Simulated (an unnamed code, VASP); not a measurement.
# Cross-check of SrLa2S4 (I-42d) between VASP and the unnamed code, part 2 of 2

Aim: how closely do two programs agree when they are given the same cell, functional and k mesh? The cell is taken from a series of runs on this material, whose earlier steps may have relaxed, scaled, displaced or heated it; both programs get it as it stands.

VASP 6.6.1 and the unnamed code.

So far: The structure; VASP: relaxation of cell and atoms, PBEsol.

**3. The unnamed code: relaxation of cell and atoms, PBEsol**

Level of this step: the unnamed code beside VASP: Kohn-Sham DFT, plane waves, PBEsol (unnamed code).

The unnamed code runs on its default PAW (the set named soft_2) files.

The same cell, functional and mesh now go to the unnamed code.

Contents of input.yaml:

```yaml
crystal:
  lattice:
    - [-4.4115459, 4.4115459, 4.3928185]
    - [4.4115459, -4.4115459, 4.3928185]
    - [4.4115459, 4.4115459, -4.3928185]
  atoms:
    - { symbol: Sr, position: [0.5, 0.5, 0.0] }
    - { symbol: Sr, position: [0.25, 0.75, 0.5] }
    - { symbol: La, position: [0.00444273, 0.625, 0.87944273] }
    - { symbol: La, position: [0.875, 0.99555727, 0.62055727] }
    - { symbol: La, position: [0.74555727, 0.125, 0.12055727] }
    - { symbol: La, position: [0.375, 0.25444273, 0.37944273] }
    - { symbol: S, position: [0.11788007, 0.36696282, 0.10030284] }
    - { symbol: S, position: [0.76757723, 0.51665998, 0.39969716] }
    - { symbol: S, position: [0.63303718, 0.73334002, 0.75091725] }
    - { symbol: S, position: [0.48334002, 0.88303718, 0.25091725] }
    - { symbol: S, position: [0.26665998, 0.01757723, 0.89969716] }
    - { symbol: S, position: [0.98242277, 0.88211993, 0.24908275] }
    - { symbol: S, position: [0.63211993, 0.23242277, 0.74908275] }
    - { symbol: S, position: [0.11696282, 0.36788007, 0.60030284] }
basis:
  ecutwfc: 420
  xc_grid: 2
hamiltonian:
  xc: pbesol
kpoints:
  mp_grid: { grid: [5, 5, 5] }
scf:
  occupations: { method: fixed }
  max_iter: 100
relax:
  f_tol: 0.005
  max_steps: 60
  cell: {}
output:
  forces: true
  stress: true
checkpoint:
  write: "../cell.run"
  compress: false
  write_wavefunctions: false
  write_every: 100000
```

Command:

```console
dft run input.yaml --threads 32 --pin off --max-ram 84787MiB --backend cuda --events-out ev --progress --plain --runs-dir out --max-vram 78GiB
```

Numbers of over 12 decimals in the logs are rounded to 6 here.

What it wrote:

```text
Engine: dft, aarch64-unknown-linux-gnu
Pseudopotentials: kind: paw
Pseudopotential: Sr, paw, valence charge 10, recommended cutoff 420 eV (normal), Sr.paw
Pseudopotential: La, paw, valence charge 11, recommended cutoff 420 eV (normal), La.paw
Pseudopotential: S, paw, valence charge 6, recommended cutoff 420 eV (normal), S.paw
Functional definition: PBEsol
  exchange = pbesol_x
  correlation = pbesol_c
[...]
Crystal: 14 atoms, lattice volume = 341.968 Å³
Basis set: ecut = 420 eV, 6683 PW (Γ), exchange–correlation on 108×108×108 points (8 copies of the dense FFT grid, shifted against one another)
Bands: 70, of which v1, the nominal top of the filled ones, is band 56 counted from 1 (55 counted from 0)
Symmetry: 8 space group operations
Space group: I-42d (ITA 122), of the structure as read, at distance tolerance 7.0e-5 Å
k-points: 18 of 125 (time reversal used)
Non-local potential: Sr, projectors of the file, l = 0: 3, l = 1: 2, l = 2: 2
Non-local potential: La, projectors of the file, l = 0: 3, l = 1: 2, l = 2: 2, l = 3: 3
Non-local potential: S, projectors of the file, l = 0: 2, l = 1: 2, l = 2: 2
PAW form: soft (Blöchl's): semilocal exchange-correlation on the pseudo side does not see the compensation charge
PAW frozen core: Sr, regenerated for the run's functional, and the local potential with it (the file was generated under x = pbe(κ = 0.804, μ = 0.219515), c = pbe(β = 0.066725))
PAW frozen core: La, regenerated for the run's functional, and the local potential with it (the file was generated under x = pbe(κ = 0.804, μ = 0.219515), c = pbe(β = 0.066725))
PAW frozen core: S, regenerated for the run's functional, and the local potential with it (the file was generated under x = pbe(κ = 0.804, μ = 0.219515), c = pbe(β = 0.066725))
PAW one-centre angular grid: Sr, 110 points (default); XC on 64 Gauss nodes
PAW one-centre angular grid: La, 590 points (default); XC on 64 Gauss nodes
PAW one-centre angular grid: S, 110 points (default); XC on 64 Gauss nodes
Initial density: superposition of atomic densities (neutral atoms: chi_scale 0, normalization atom), corrected by the library's trained network
Initial wavefunctions: pseudopotential atomic-orbital guess
[...]
Functional: x = pbesol(κ = 0.804, μ = 0.123457), c = pbesol(β = 0.046)
SCF iter   1: F=—  HF=-38740.064465 eV  |F-HF|=—  |Δ(HF+E_count)|=         —  Δρ=5.49e-3  dr2=1.57e-1  ethr=1.77e-3  ⟨swp⟩=6.5  Hψ=5626  notcnv=0  defer=198
preconditioner: auto → Resta (q_TF=auto, 2.265 Å⁻¹)  ε∞=4.3  [insulator: Δε(μ)=2.065 eV  Ē_g=10.972 eV  n_scr=78 (ndim 8)  ℏωp=20.1 eV  f_vac=0.000  ε∞_Penn≈4.3]
SCF iter   2: F=—  HF=-38740.034163 eV  |F-HF|=—  |Δ(HF+E_count)|=   3.03e-2  Δρ=2.03e-3  dr2=1.32e-2  ethr=1.40e-4  ⟨swp⟩=3.8  Hψ=2076  notcnv=0  defer=216
SCF iter   3: F=—  HF=-38740.033783 eV  |F-HF|=—  |Δ(HF+E_count)|=   3.80e-4  Δρ=8.18e-4  dr2=1.84e-3  ethr=1.18e-5  ⟨swp⟩=4.1  Hψ=1971  notcnv=0  defer=162
automatic band count: iteration 3 solves 67 bands in place of 70: the levels show a gap, and the empty bands left out lie too high to hold charge; the band table lists the bands solved (type scf.n_extra_bands for more)
[...]
SCF 1 converged in 7 iterations: F = -38740.034610 eV  dr2 = 1.04e-8
  greatest PAW one-centre occupation: 0.986 electrons in one spin orbital (limit 2), on the Sr atom at site 1 (counted from 0), in its partial waves of l = 0
relax step   1: F+E_penalty+E_count = -38740.03461049 eV  Δ(F+E_penalty+E_count) = +0.000e0 eV  max|allowed force component| = 3.354e-2 eV/Å  Δτ_max = 0.0000 Å  P = -2.997 GPa  Ω = 341.968 Å³  (7 SCF iters, dr2 threshold 1.00e-7 eV, accepted)
[...]
Crystal: 14 atoms, lattice volume = 312.493 Å³
Basis set: ecut = 420 eV, 6075 PW (Γ), exchange–correlation on 108×108×108 points (8 copies of the dense FFT grid, shifted against one another)
[...]
automatic band count: iteration 1 solves 67 bands in place of 70: the levels show a gap, and the empty bands left out lie too high to hold charge; the band table lists the bands solved (type scf.n_extra_bands for more)
[...]
SCF 2 converged in 6 iterations: F = -38740.022294 eV  dr2 = 1.04e-7
[...]
SCF 3 converged in 8 iterations: F = -38740.192457 eV  dr2 = 8.50e-11
[...]
SCF 4 converged in 5 iterations: F = -38740.196297 eV  dr2 = 7.86e-8
[...]
SCF 5 converged in 5 iterations: F = -38740.197686 eV  dr2 = 1.63e-8
[...]
SCF 6 converged in 4 iterations: F = -38740.197818 eV  dr2 = 2.55e-8
[...]
SCF 7 converged in 5 iterations: F = -38740.197526 eV  dr2 = 1.70e-11
[...]
SCF converged after 5 iterations
[...]
atom  10  S      0.00017968    -0.00021145     0.00010526
  atom  11  S      0.00017968     0.00021145    -0.00010526
  atom  12  S      0.00021145    -0.00017968     0.00010526
  atom  13  S     -0.00017968     0.00021145     0.00010526
  atom  14  S     -0.00021145    -0.00017968    -0.00010526
  max |Σ_I F_I| component: 1.41e-18 eV/Å
--- Stress (GPa, compression-positive) ---
        0.002800      -0.000000      -0.000000
        0.000000       0.002800       0.000000
        0.000000       0.000000       0.000431
  P = ⅓ Tr σ = 0.0020 GPa (0.020 kbar)
--- Band table (eV; the first three rows and the last of 18) ---
  k-point 0: bands = [... 52 lower, 8.3306, 8.6265, 8.8583, 8.8583, 10.9399, 10.9921, 11.1845, 11.1933, ... 3 higher]
  k-point 1: bands = [... 52 lower, 8.3135, 8.3988, 8.6252, 8.6499, 11.1217, 11.1896, 11.2233, 11.3173, ... 3 higher]
  k-point 2: bands = [... 52 lower, 8.0379, 8.1776, 8.4750, 8.5959, 11.1664, 11.2610, 11.5983, 11.6900, ... 3 higher]
  k-point 17: bands = [... 52 lower, 8.5590, 8.6148, 8.7390, 8.8405, 11.5908, 11.6015, 11.6866, 11.7684, ... 3 higher]
--- Relaxed structure (6 steps of the walk, 5 accepted, 1 SCFs on fresh bases) ---
  F+E_penalty+E_count = -38740.19752562 eV   max|allowed force component| = 2.114e-4 eV/Å   (the final SCF, on the basis selected at the relaxed cell)
  cell:  # Å, volume = 326.0366 Å³
    - [-4.340674, 4.340674, 4.326055]
    - [4.340674, -4.340674, 4.326055]
    - [4.340674, 4.340674, -4.326055]
  atoms:
    - { symbol: Sr, position: [0.5, 0.5, 4.943753669961165e-19] }
    - { symbol: Sr, position: [0.25, 0.75, 0.5] }
    - { symbol: La, position: [0.00437901, 0.625, 0.879379] }
    - { symbol: La, position: [0.875000, 0.995621, 0.620621] }
    - { symbol: La, position: [0.745621, 0.125, 0.120621] }
    - { symbol: La, position: [0.375, 0.254379, 0.379379] }
    - { symbol: S, position: [0.118604, 0.367678, 0.095289] }
    - { symbol: S, position: [0.773315, 0.522389, 0.404711] }
    - { symbol: S, position: [0.632322, 0.727611, 0.750926] }
    - { symbol: S, position: [0.477611, 0.882322, 0.250926] }
    - { symbol: S, position: [0.272389, 0.023315, 0.904711] }
    - { symbol: S, position: [0.976685, 0.881396, 0.249074] }
    - { symbol: S, position: [0.631396, 0.226685, 0.749074] }
    - { symbol: S, position: [0.117678, 0.368604, 0.595289] }
```

It took 6.6 s on 1 × NVIDIA GB200 (shared by up to 2 runs) with 32 threads of Arm Neoverse V2, shared host; peak memory 1.1 GiB.

**4. Side by side**

Known differences besides the potentials themselves: fixed occupations in the unnamed code, narrow Gaussian smearing in VASP; VASP's second relaxation, with the basis of the relaxed cell, did not converge, so the first is compared; the cutoff is 420 eV in the unnamed code and 500 eV in VASP; the unnamed code makes its cores anew for this functional, VASP keeps those of its PBE data sets. Total energies have different zeros and are not compared.

Compared:

```csv
quantity,unnamed code,VASP,difference
volume (Å³),326.04,326.18,-0.04 %
"edge a after relaxation, in the typed setting (Å)",7.510,7.511,-0.01 %
```

**5. What came out**

```
difference in volume (relaxation of cell and atoms, PBEsol) : -0.042 %
```

**Reading.** The difference in volume is -0.042 % (relaxation of cell and atoms, PBEsol), within the 1.2 % picked in this series as the mark of a large difference, as far as the stopping tolerances let one tell. VASP runs on this material, other cells and data sets included, that failed, so that no pair exists: relaxation of cell and atoms, PBEsol (timeout). Such differences can come from data sets, numerical settings and the points named under the comparisons, not from the functional's error against experiment.

[Lines on the potential files, build, host, timing and source positions are cut from VASP's logs without a mark.]

[Logs are printed without paths, hosts, clocks, repeated set-up lines and the standing remarks that a program may print on its own settings, such as how far it seeks lower states.]

[Hosts, paths, dates, database ids (printed as entryN), source tags and the programs' standing remarks are cut or masked in the printed files.]

[VASP runs that did not converge can be left out without a line of their own.]
